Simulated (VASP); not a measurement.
# MgSiSb2 (I-42d) in VASP: notebook, part 2 of 2

VASP 6.6.1.

### 4 Relaxation of cell and atoms, PBEsol

The input, INCAR:

```
SYSTEM = MgSiSb2
PREC = Accurate ; ENCUT = 600
EDIFF = 1E-7 ; ISMEAR = 0
SIGMA = 0.02 ; LREAL = .FALSE.
LASPH = .TRUE. ; NELM = 120
ALGO = Normal ; ISIF = 3
LWAVE = .FALSE. ; LCHARG = .FALSE.
GGA = PS ; IBRION = 2
NSW = 100 ; EDIFFG = -0.005
GGA_COMPAT = .FALSE. ; NELMIN = 4
```

The input, KPOINTS:

```
regular mesh
0
G
  6 6 6
  0 0 0
```

The input, POSCAR:

```
MgSiSb2
1.0
   -3.2222010000      3.2222010000      5.9716060000
    3.2222010000     -3.2222010000      5.9716060000
    3.2222010000      3.2222010000     -5.9716060000
Mg Si Sb
2 2 4
Direct
    0.0000000000      0.0000000000      0.0000000000
    0.7500000000      0.2500000000      0.5000000000
    0.5000000000      0.5000000000      0.0000000000
    0.2500000000      0.7500000000      0.5000000000
    0.8750000000      0.4049210000      0.0299210000
    0.3750000000      0.8450790000      0.9700790000
    0.1549210000      0.1250000000      0.5299210000
    0.5950790000      0.6250000000      0.4700790000
```

Potentials or basis: VASP PAW PBE potentials, release 64 (Mg, Si, Sb).

Started as:

```console
$ cat potpaw_PBE.64/Mg/POTCAR potpaw_PBE.64/Si/POTCAR potpaw_PBE.64/Sb/POTCAR > POTCAR
$ mpirun -np 1 vasp_std > vasp.out
```

OUTCAR:

```text
SYSTEM = MgSiSb2
   PREC = Accurate
   ENCUT = 600
   EDIFF = 1E-7
   ISMEAR = 0
   LREAL = .FALSE.
   LASPH = .TRUE.
   NELM = 120
   ISIF = 3
   GGA = PS
   IBRION = 2
   NSW = 100
   EDIFFG = -0.005
   NELMIN = 4

 ion  position               nearest neighbor table
   1  0.000  0.000  0.000-   7 2.84   5 2.84   6 2.84   8 2.84
   2  0.750  0.250  0.500-   5 2.84   7 2.84   8 2.84   6 2.84
   3  0.500  0.500  0.000-   5 2.61   6 2.61   7 2.61   8 2.61
   4  0.250  0.750  0.500-   7 2.61   8 2.61   5 2.61   6 2.61
   5  0.875  0.405  0.030-   3 2.61   4 2.61   1 2.84   2 2.84
   6  0.375  0.845  0.970-   3 2.61   4 2.61   1 2.84   2 2.84
   7  0.155  0.125  0.530-   4 2.61   3 2.61   2 2.84   1 2.84
   8  0.595  0.625  0.470-   4 2.61   3 2.61   2 2.84   1 2.84

  LATTYP: Found a body centered tetragonal cell.
 ALAT       =     6.4444020000
 C/A-ratio  =     1.8532692405

  Lattice vectors:

 A1 = (  -3.2222010000,   3.2222010000,   5.9716060000)
 A2 = (   3.2222010000,  -3.2222010000,   5.9716060000)
 A3 = (   3.2222010000,   3.2222010000,  -5.9716060000)

Analysis of symmetry for initial positions (statically):
=====================================================================
 Subroutine PRICEL returns:
 Original cell was already a primitive cell.

 Routine SETGRP: Setting up the symmetry group for a
 body centered tetragonal supercell.

 Subroutine GETGRP returns: Found  8 space group operations
 (whereof  4 operations were pure point group operations)
 out of a pool of 16 trial point group operations.

The static configuration has the point symmetry S_4 .
 The point group associated with its full space group is D_2d.

Analysis of symmetry for dynamics (positions and initial velocities):
=====================================================================
 Subroutine PRICEL returns:
 Original cell was already a primitive cell.

 Routine SETGRP: Setting up the symmetry group for a
 body centered tetragonal supercell.

 Subroutine GETGRP returns: Found  8 space group operations
 (whereof  4 operations were pure point group operations)
[... 160 lines left out ...]
  ext. energy  EPLUGINS =         0.00000000
  ---------------------------------------------------
  free energy    TOTEN  =       -33.23368073 eV

  energy without entropy =      -33.23368073  energy(sigma->0) =      -33.23368073

------------------------ aborting loop because EDIFF is reached ----------------------------------------

  FORCE on cell =-STRESS in cart. coord.  units (eV):
  Direction    XX          YY          ZZ          XY          YZ          ZX
  --------------------------------------------------------------------------------------
  -------------------------------------------------------------------------------------
  Total       -2.2880917     -2.2880917     -2.2492419      0.0000000     -0.0000000      0.0000000
  in kB      -14.7818103    -14.7818103    -14.5308276      0.0000000     -0.0000000      0.0000000
  external PRESSURE =     -14.6981494 kB  Pullay stress =       0.0000000 kB
[... 107 lines left out ...]
  FREE ENERGIE OF THE ION-ELECTRON SYSTEM (eV)
  ---------------------------------------------------
  free  energy   TOTEN  =       -33.2711620897 eV

  energy  without entropy=      -33.2711620897  energy(sigma->0) =      -33.27116209

[... ionic steps 4 to 7 ...]

--------------------------------------- Ionic step        8  -------------------------------------------

 number of electron      32.0000000 magnetization

------------------------ aborting loop because EDIFF is reached ----------------------------------------
[... 79 lines left out ...]
--------------------------------------- Ionic step       10  -------------------------------------------

 number of electron      32.0000000 magnetization

 Free energy of the ion-electron system (eV)
  ---------------------------------------------------
  ext. energy  EPLUGINS =         0.00000000
  ---------------------------------------------------
  free energy    TOTEN  =       -33.27170934 eV

  energy without entropy =      -33.27170934  energy(sigma->0) =      -33.27170934

 E-fermi :   4.1720     XC(G=0):  -8.6104

 val. band max:        4.0823784137   @ k =   0.0000   0.0000   0.0000
 cond. band min:       4.9501267199   @ k =   0.0000   0.0000   0.0000
 fundamental gap:      0.8677483062
 Fermi energy:         4.1719696743

 k-point     1 :       0.0000    0.0000    0.0000
  band No.  band energies     occupation
      1      -7.2162      2.00000
      2      -4.8311      2.00000
      3      -4.8311      2.00000
      4      -4.7168      2.00000
      5      -4.0726      2.00000
      6      -1.4105      2.00000
[... 565 lines left out ...]
     20       6.0245      0.00000
     21       6.3740      0.00000

 [... further k-points ...]

------------------------ aborting loop because EDIFF is reached ----------------------------------------

  FORCE on cell =-STRESS in cart. coord.  units (eV):
  Direction    XX          YY          ZZ          XY          YZ          ZX
  --------------------------------------------------------------------------------------
  -------------------------------------------------------------------------------------
  Total        0.0135673      0.0135673     -0.0010775      0.0000000      0.0000000      0.0000000
  in kB        0.0905788      0.0905788     -0.0071938      0.0000000      0.0000000      0.0000000
  external PRESSURE =       0.0579879 kB  Pullay stress =       0.0000000 kB
[... 23 lines left out ...]
  FREE ENERGIE OF THE ION-ELECTRON SYSTEM (eV)
  ---------------------------------------------------
  free  energy   TOTEN  =       -33.2717093379 eV

  energy  without entropy=      -33.2717093379  energy(sigma->0) =      -33.27170934

 reached required accuracy - stopping structural energy minimisation
```

OSZICAR:

```text
N       E                     dE             d eps       ncg     rms          rms(c)
DAV:   1     0.144738980270E+03    0.14474E+03   -0.11565E+04  1260   0.132E+03
DAV:   2    -0.203984865561E+02   -0.16514E+03   -0.15897E+03  1608   0.182E+02
DAV:   3    -0.334374322789E+02   -0.13039E+02   -0.12818E+02  1555   0.543E+01
[... 79 lines left out ...]
DAV:   2    -0.332717162573E+02    0.51964E-05   -0.12797E-04  1510   0.551E-02    0.113E-02
DAV:   3    -0.332717101148E+02    0.61425E-05   -0.17940E-05  1495   0.188E-02    0.348E-03
DAV:   4    -0.332717096796E+02    0.43522E-06   -0.16249E-06  1505   0.659E-03    0.211E-03
DAV:   5    -0.332717093868E+02    0.29277E-06   -0.18142E-07   936   0.218E-03    0.885E-04
DAV:   6    -0.332717093379E+02    0.48928E-07   -0.54063E-08   765   0.124E-03
  10 F= -.33271709E+02 E0= -.33271709E+02  d E =-.318253E-04
```

CONTCAR:

```text
MgSiSb2
   1.00000000000000
    -3.1940653038437707    3.1940653038437707    5.8807094766520507
     3.1940653038437707   -3.1940653038437707    5.8807094766520507
     3.1940653038437707    3.1940653038437707   -5.8807094766520507
  Mg              Si              Sb
     2     2     4
Direct
     1.0000000000000000    0.0000000000000000    0.0000000000000000
     0.7500000000000000    0.2500000000000000    0.5000000000000000
     0.5000000000000000    0.5000000000000000    0.0000000000000000
     0.2500000000000000    0.7500000000000000    0.5000000000000000
     0.8750000000000000    0.4052075794506763    0.0302075794506763
     0.3750000000000000    0.8447924205493238    0.9697924205493238
     0.1552075794506764    0.1250000000000000    0.5302075794506762
     0.5947924205493238    0.6250000000000000    0.4697924205493237

  0.00000000E+00  0.00000000E+00  0.00000000E+00
  0.00000000E+00  0.00000000E+00  0.00000000E+00
  0.00000000E+00  0.00000000E+00  0.00000000E+00
  0.00000000E+00  0.00000000E+00  0.00000000E+00
  0.00000000E+00  0.00000000E+00  0.00000000E+00
  0.00000000E+00  0.00000000E+00  0.00000000E+00
  0.00000000E+00  0.00000000E+00  0.00000000E+00
  0.00000000E+00  0.00000000E+00  0.00000000E+00
```

Run time: 40 min. Hardware: 1 thread of AMD EPYC 7R13, shared host; peak memory 0.67 GiB.

What came out:

```
Free energy                           : -33.2717 eV
Relaxed volume                        : 30.00 Å³/atom
Relaxed cell                          : a = 7.415 Å, b = 7.415 Å, c = 7.415 Å, α = 128.97°, β = 128.97°, γ = 75.06°
Space group after relaxing (to 0.1 Å) : I-42d (No. 122)
Energy gained by relaxing             : 4.8 meV/atom
Ionic steps                           : 10
Pressure after relaxing               : 0.0 GPa
Band gap on the k mesh                : 0.87 eV
```

The path:
| step | energy change (eV) | largest force (eV/Å) | pressure (GPa) | volume (Å³) |
| --- | --- | --- | --- | --- |
| 1 | 0.0000 | 0.0661 | -1.47 | 248.00 |
| 2 | -0.0343 | 0.0379 | 0.46 | 237.93 |
| 3 | -0.0375 | 0.0129 | 0.00 | 240.14 |
| 4 | -0.0375 | 0.0113 | -0.03 | 240.30 |
| 5 | -0.0377 | 0.0053 | -0.03 | 240.25 |
| 6 | -0.0379 | 0.0081 | -0.03 | 240.15 |
| 7 | -0.0379 | 0.0148 | -0.02 | 240.10 |
| 8 | -0.0380 | 0.0056 | 0.03 | 239.84 |
| 9 | -0.0380 | 0.0066 | 0.03 | 239.87 |
| 10 | -0.0380 | 0.0001 | 0.01 | 239.98 |

Final structure:
```xyz
8
Lattice="-3.1941 3.1941 5.8807 3.1941 -3.1941 5.8807 3.1941 3.1941 -5.8807" Properties=species:S:1:pos:R:3 pbc="T T T"
Mg   -3.1941    3.1941    5.8807
Mg    0.0000    3.1941    2.9404
Si    0.0000    0.0000    5.8807
Si    3.1941    0.0000    2.9404
Sb   -1.4041    1.5970    7.3509
Sb    4.5981    1.5970    1.4702
Sb    1.5970    1.7900   -1.4702
Sb    1.5970    1.4041    4.4105
```

Caveat: the PAW data sets were made with another functional, which shifts forces and pressure a little; spin-orbit coupling is left out, which moves the levels of the heavy elements.

### 5 The runs side by side

| task | cell | k mesh | smearing | gap on the mesh (eV) | pressure (GPa) | largest force (eV/Å) |
| --- | --- | --- | --- | --- | --- | --- |
| single point | a = 7.512 Å, angles 129.2, 129.2, 74.7°, 8 atoms, atomic positions A | 4 × 4 × 4 | gaussian 0.1 eV | 0.77 | -1.5 | 0.07 |
| single point | a = 7.403 Å, angles 129.0, 129.0, 75.1°, 8 atoms, atomic positions B | 6 × 6 × 6 | gaussian 0.02 eV | 0.86 | 0.3 | 0.04 |
| relaxation of cell and atoms | relaxed from a = 7.512 Å, angles 129.2, 129.2, 74.7°, 8 atoms, atomic positions A | 6 × 6 × 6 | gaussian 0.02 eV | 0.87 | 0.0 | - |

Alike in all rows: level PBEsol; potentials or basis VASP PAW PBE potentials, release 64 (Mg, Si, Sb); no spin polarisation; cutoff (eV) 600.

Caveats: the PAW data sets were made with another functional, which shifts forces and pressure a little; spin-orbit coupling is left out, which moves the levels of the heavy elements; semilocal functionals underestimate gaps, and a narrow one can read as zero (at least some runs).

Absolute energies hang on the potentials; compare differences alone.
